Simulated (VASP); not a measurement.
# GaIr (P4/mmm) in VASP: notebook

GaIr is run at these levels: r2SCAN; tasks: single point.

All numbers are computed with VASP 6.6.1; they aren't measurements. Logs are shortened: lines on timing, memory, paths and dates and some standing lists are left out, and cuts for length are marked.

### 1 The cell of the first run

It takes space group P4/mmm (No. 123, tetragonal). The conventional cell has a = 2.959 Å, b = 2.959 Å, c = 2.914 Å, α = 90.00°, β = 90.00°, γ = 90.00°. Within 3.4 Å of Ga (site symmetry 4/mmm) lie 8 Ir at 2.55 Å and 6 Ga at 2.91 to 2.96 Å. Within 3.4 Å of Ir (site symmetry 4/mmm) lie 8 Ga at 2.55 Å and 6 Ir at 2.91 to 2.96 Å.

### 2 Single point, r2SCAN (strain -0.015 along x and y, -0.030 along z)

POSCAR reads:

```
GaIr
1.0
    2.9589400000      0.0000000000      0.0000000000
    0.0000000000      2.9589400000      0.0000000000
    0.0000000000      0.0000000000      2.9138800000
Ga Ir
1 1
Direct
    0.0000000000      0.0000000000      0.0000000000
    0.5000000000      0.5000000000      0.5000000000
```

INCAR.step1 reads:

```
SYSTEM = GaIr
  PREC = Accurate
  ENCUT = 520
  ISMEAR = 0
  SIGMA = 0.15
  LREAL = .False.
  LASPH = .True.
  NELM = 60
  NBANDS = 18
  GGA = PE
  ALGO = Normal
  EDIFF = 1E-4
  LWAVE = .True.
  LCHARG = .False.
```

INCAR.step2 reads:

```
SYSTEM = GaIr
  PREC = Accurate
  ENCUT = 520
  EDIFF = 1E-7
  ISMEAR = 0
  SIGMA = 0.15
  LREAL = .False.
  LASPH = .True.
  NELM = 60
  ALGO = Normal
  ISIF = 2
  LWAVE = .False.
  LCHARG = .True.
  METAGGA = R2SCAN
  LMIXTAU = .True.
  LELF = .True.
  LVHAR = .True.
  NBANDS = 18
  ISTART = 1
```

KPOINTS reads:

```
Automatic mesh
0
Gamma
  16 16 16
  0 0 0
```

Potentials or basis: VASP PAW PBE potentials, release 64 (Ga_d, Ir).

The run is started by

```bash
cat potpaw_PBE.64/Ga_d/POTCAR potpaw_PBE.64/Ir/POTCAR > POTCAR
cp INCAR.step1 INCAR
mpirun -np 1 vasp_std > vasp.out
cp INCAR.step2 INCAR
mpirun -np 1 vasp_std > vasp.out
```

OUTCAR:

```text
SYSTEM = GaIr
   PREC = Accurate
   ENCUT = 520
   EDIFF = 1E-7
   ISMEAR = 0
   LREAL = .False.
   LASPH = .True.
   NELM = 60
   ISIF = 2
   METAGGA = R2SCAN
   ISTART = 1

 ion  position               nearest neighbor table
   1  0.000  0.000  0.000-   2 2.55   2 2.55   2 2.55   2 2.55   2 2.55   2 2.55   2 2.55   2 2.55

   2  0.500  0.500  0.500-   1 2.55   1 2.55   1 2.55   1 2.55   1 2.55   1 2.55   1 2.55   1 2.55

  LATTYP: Found a simple tetragonal cell.
 ALAT       =     2.9589400000
 C/A-ratio  =     0.9847715736

  Lattice vectors:

 A1 = (   2.9589400000,   0.0000000000,   0.0000000000)
 A2 = (   0.0000000000,   2.9589400000,   0.0000000000)
 A3 = (   0.0000000000,   0.0000000000,   2.9138800000)

Analysis of symmetry for initial positions (statically):
=====================================================================
 Subroutine PRICEL returns:
 Original cell was already a primitive cell.

 Routine SETGRP: Setting up the symmetry group for a
 simple tetragonal supercell.

 Subroutine GETGRP returns: Found 16 space group operations
 (whereof 16 operations were pure point group operations)
 out of a pool of 16 trial point group operations.

The static configuration has the point symmetry D_4h.

Analysis of symmetry for dynamics (positions and initial velocities):
=====================================================================
 Subroutine PRICEL returns:
 Original cell was already a primitive cell.

 Routine SETGRP: Setting up the symmetry group for a
 simple tetragonal supercell.

 Subroutine GETGRP returns: Found 16 space group operations
 (whereof 16 operations were pure point group operations)
 out of a pool of 16 trial point group operations.

The dynamic configuration has the point symmetry D_4h.

 Subroutine INISYM returns: Found 16 space group operations
 (whereof 16 operations are pure point group operations),
 and found     1 'primitive' translations

----------------------------------------------------------------------------------------

                                     Primitive cell

  volume of cell :      25.5120

  direct lattice vectors                    reciprocal lattice vectors
     2.958940000  0.000000000  0.000000000     0.337958864  0.000000000  0.000000000
     0.000000000  2.958940000  0.000000000     0.000000000  0.337958864  0.000000000
     0.000000000  0.000000000  2.913880000     0.000000000  0.000000000  0.343185032

  length of vectors
     2.958940000  2.958940000  2.913880000     0.337958864  0.337958864  0.343185032

  position of ions in fractional coordinates (direct lattice)
     0.000000000  0.000000000  0.000000000
     0.500000000  0.500000000  0.500000000

  ion indices of the primitive-cell ions
   primitive index   ion index
                 1           1
                 2           2

----------------------------------------------------------------------------------------

 KPOINTS: Automatic mesh

Automatic generation of k-mesh.
 Grid dimensions read from file:
 generate k-points for:   16   16   16

 Generating k-lattice:

  Cartesian coordinates                     Fractional coordinates (reciprocal lattice)
     0.021122429  0.000000000  0.000000000     0.062500000  0.000000000  0.000000000
     0.000000000  0.021122429  0.000000000     0.000000000  0.062500000  0.000000000
     0.000000000  0.000000000  0.021449064     0.000000000  0.000000000  0.062500000

  Length of vectors
     0.021122429  0.021122429  0.021449064

  Shift w.r.t. Gamma in fractional coordinates (k-lattice)
     0.000000000  0.000000000  0.000000000

 Subroutine IBZKPT returns following result:
 ===========================================

 Found    405 irreducible k-points:

 Following reciprocal coordinates:
            Coordinates               Weight
  0.000000  0.000000  0.000000      1.000000
  0.062500  0.000000  0.000000      4.000000
  0.125000  0.000000  0.000000      4.000000
  0.187500  0.000000  0.000000      4.000000
  0.250000  0.000000  0.000000      4.000000
  0.312500  0.000000  0.000000      4.000000
[... 16 lines left out ...]
  0.437500  0.125000  0.000000      8.000000
  0.500000  0.125000  0.000000      4.000000
 [... further k-points ...]
   k-points           NKPTS =    405   k-points in BZ     NKDIM =    405   number of bands    NBANDS=     18
   number of dos      NEDOS =    301   number of ions     NIONS =      2
   total plane-waves  NPLWV =  13824
   dimension x,y,z NGX =    24 NGY =   24 NGZ =   24
   dimension x,y,z NGXF=    48 NGYF=   48 NGZF=   48
   ions per type =               1   1
   NGX,Y,Z   is equivalent  to a cutoff of  13.48, 13.48, 13.69 a.u.
   NGXF,Y,Z  is equivalent  to a cutoff of  26.97, 26.97, 27.39 a.u.
 SYSTEM =  GaIr
   PREC   = accura    normal or accurate (medium, high low for compatibility)
   ISTART =      1    job   : 0-new  1-cont  2-samecut
   ICHARG =      0    charge: 1-file 2-atom 10-const
   ISPIN  =      1    spin polarized calculation?
   LNONCOLLINEAR =      F non collinear calculations
   LSORBIT =      F    spin-orbit coupling
   LASPH  =      T    aspherical Exc in radial PAW
   ENCUT  =  520.0 eV  38.22 Ry    6.18 a.u.   5.50  5.50  5.42*2*pi/ulx,y,z
   NELM   =     60;   NELMIN=  2; NELMDL=  0     # of ELM steps
   EDIFF  = 0.1E-06   stopping-criterion for ELM
   LREAL  =      F    real-space projection
   EDIFFG = 0.1E-05   stopping-criterion for IOM
   NSW    =      0    number of steps for IOM
   IBRION =     -1    ionic relax: 0-MD 1-quasi-New 2-CG
   NFREE  =      0    steps in history (QN), initial steepest desc. (CG)
   ISIF   =      2    stress and relaxation
   ISYM   =      2    0-nonsym 1-usesym 2-fastsym
   POTIM  = 0.5000    time-step for ionic-motion
   TEBEG  =    0.0;   TEEND  =   0.0 temperature during run
   PSTRESS=    0.0 pullay stress
   NELECT =      22.0000    total number of electrons
   NUPDOWN=      -1.0000    fix difference up-down
   EMIN   =  10.00;   EMAX   =-10.00  energy-range for DOS
   EFERMI =   0.00;   METHOD = LEGACY
   ISMEAR =     0;   SIGMA  =   0.15  broadening in eV -4-tet -1-fermi 0-gaus
   EFERMI_NEDOS =   21; number of points for ismear=-14 and -15
   IALGO  =     38    algorithm
   IMIX   =      4    mixing-type and parameters
     AMIX     =   0.40;   BMIX     =  1.00
     AMIX_MAG =   1.60;   BMIX_MAG =  1.00
  volume/ion in A,a.u.               =      12.76        86.08
  Fermi-wavevector in a.u.,A,eV,Ry     =   1.558240  2.944647 33.036475  2.428112
  Thomas-Fermi vector in A             =   2.661773
   LORBIT       =      0    0 simple, 1 ext, 2 COOP (PROOUT), +10 PAW based schemes
   METAGGA = R2SCAN    functional components
   LHFCALC =     F    Hartree Fock is set to
   AEXX    =    0.0000 exact exchange contribution
   IVDW    =     0    specifies the selected vdW correction
   LEPSILON=     F    determine dielectric tensor
   LRPA    =     F    only Hartree local field effects (RPA)
 non-spin polarized calculation
 Gauss-broadening in eV      SIGMA  =   0.15
  energy-cutoff  :      520.00
  volume of cell :       25.51
 maximum number of plane-waves:       723
 NGX is ok and might be reduce to    24
   NGX = 11   NGY = 11   NGZ = 11

 number of electron      21.9999986 magnetization

 Free energy of the ion-electron system (eV)
  ---------------------------------------------------
  ext. energy  EPLUGINS =         0.00000000
  ---------------------------------------------------
  free energy    TOTEN  =       -64.53871908 eV

  energy without entropy =      -64.53151641  energy(sigma->0) =      -64.53511774

 E-fermi :  11.1661     XC(G=0): -15.3786

 val. band max:       11.1438474340   @ k =   0.5000   0.0000   0.3750
 cond. band min:      11.1664408730   @ k =   0.3750   0.0000   0.0000
 fundamental gap:      0.0225934389
 Fermi energy:        11.1660765494

 k-point     1 :       0.0000    0.0000    0.0000
  band No.  band energies     occupation
      1      -5.4544      2.00000
      2      -5.4406      2.00000
      3      -5.1183      2.00000
      4      -5.1083      2.00000
      5      -5.1083      2.00000
      6      -3.3042      2.00000
[... 10 lines left out ...]
     17      24.6034      0.00000
     18      30.1114      0.00000

 k-point     2 :       0.0625    0.0000    0.0000
  band No.  band energies     occupation
      1      -5.4495      2.00000
      2      -5.4302      2.00000
      3      -5.1203      2.00000
      4      -5.1104      2.00000
      5      -5.1067      2.00000
      6      -3.2171      2.00000
[... 10 lines left out ...]
     17      24.8354      0.00000
     18      30.1671      0.00000

 k-point     3 :       0.1250    0.0000    0.0000
  band No.  band energies     occupation
      1      -5.4378      2.00000
      2      -5.3983      2.00000
      3      -5.1260      2.00000
      4      -5.1162      2.00000
      5      -5.1022      2.00000
      6      -2.9579      2.00000
[... 10 lines left out ...]
     17      25.8632      0.00000
     18      30.2568      0.00000

 k-point     4 :       0.1875    0.0000    0.0000
  band No.  band energies     occupation
      1      -5.4216      2.00000
      2      -5.3499      2.00000
      3      -5.1344      2.00000
      4      -5.1250      2.00000
      5      -5.0955      2.00000
      6      -2.5334      2.00000
[... 375 lines left out ...]
      4      -5.1658      2.00000
      5      -5.0939      2.00000
      6      -0.1019      2.00000
[... 10 lines left out ...]
     17      25.6442      0.00000
     18      26.6894      0.00000

 k-point    23 :       0.4375    0.1250    0.0000
  band No.  band energies     occupation
      1      -5.3395      2.00000
      2      -5.2147      2.00000
      3      -5.1715      2.00000
      4      -5.1355      2.00000
      5      -5.0937      2.00000
      6       0.8032      2.00000
[... 10 lines left out ...]
     17      25.3324      0.00000
     18      25.8773      0.00000

 k-point    24 :       0.5000    0.1250    0.0000
  band No.  band energies     occupation
      1      -5.3362      2.00000
      2      -5.2176      2.00000
      3      -5.1734      2.00000
      4      -5.1249      2.00000
      5      -5.0937      2.00000
      6       1.7081      2.00000
[... 10 lines left out ...]
     17      24.4761      0.00000
     18      25.9955      0.00000

 [... further k-points ...]
[... 5 lines left out ...]
  --------------------------------------------------------------------------------------
  -------------------------------------------------------------------------------------
  Total        4.0006514      4.0006514      4.4644426      0.0000000      0.0000000      0.0000000
  in kB      251.2449312    251.2449312    280.3714844      0.0000000      0.0000000      0.0000000
  external PRESSURE =     260.9537823 kB  Pullay stress =       0.0000000 kB

 VOLUME and BASIS-vectors are now :
 -----------------------------------------------------------------------------
  energy-cutoff  :      520.00
  volume of cell :       25.51
      direct lattice vectors                 reciprocal lattice vectors
     2.958940000  0.000000000  0.000000000     0.337958864  0.000000000  0.000000000
     0.000000000  2.958940000  0.000000000     0.000000000  0.337958864  0.000000000
     0.000000000  0.000000000  2.913880000     0.000000000  0.000000000  0.343185032

 POSITION                                       TOTAL-FORCE (eV/Angst)
 -----------------------------------------------------------------------------------
      0.00000      0.00000      0.00000         0.000000      0.000000      0.000000
      1.47947      1.47947      1.45694         0.000000      0.000000      0.000000
 -----------------------------------------------------------------------------------
    total drift:                                0.000000      0.000000     -0.000000

  FREE ENERGIE OF THE ION-ELECTRON SYSTEM (eV)
  ---------------------------------------------------
  free  energy   TOTEN  =       -64.5387190772 eV

  energy  without entropy=      -64.5315164116  energy(sigma->0) =      -64.53511774
```

Wall time 17 min (1 thread of Intel Xeon 8259CL, shared host); peak memory 0.29 GiB.

What came out:

```
Free energy            : -64.5387 eV
Pressure               : 26.1 GPa
Band gap on the k mesh : zero (bands 11 and 12 overlap by 0.96 eV)
```

Stress tensor (GPa, compression positive):
```
25.12  0.00  0.00
 0.00 25.12  0.00
 0.00  0.00 28.04
```

Caveat: the cell differs from its parent crystal (strain -0.015 along x and y, -0.030 along z); the cell stands under pressure; the PAW data sets were made with another functional, which shifts forces and pressure a little; spin-orbit coupling is left out, which moves the levels of the heavy elements.

(Continued in part 2 of 2.)

The gap in the log of VASP goes by the Fermi energy; the results here count the filled bands.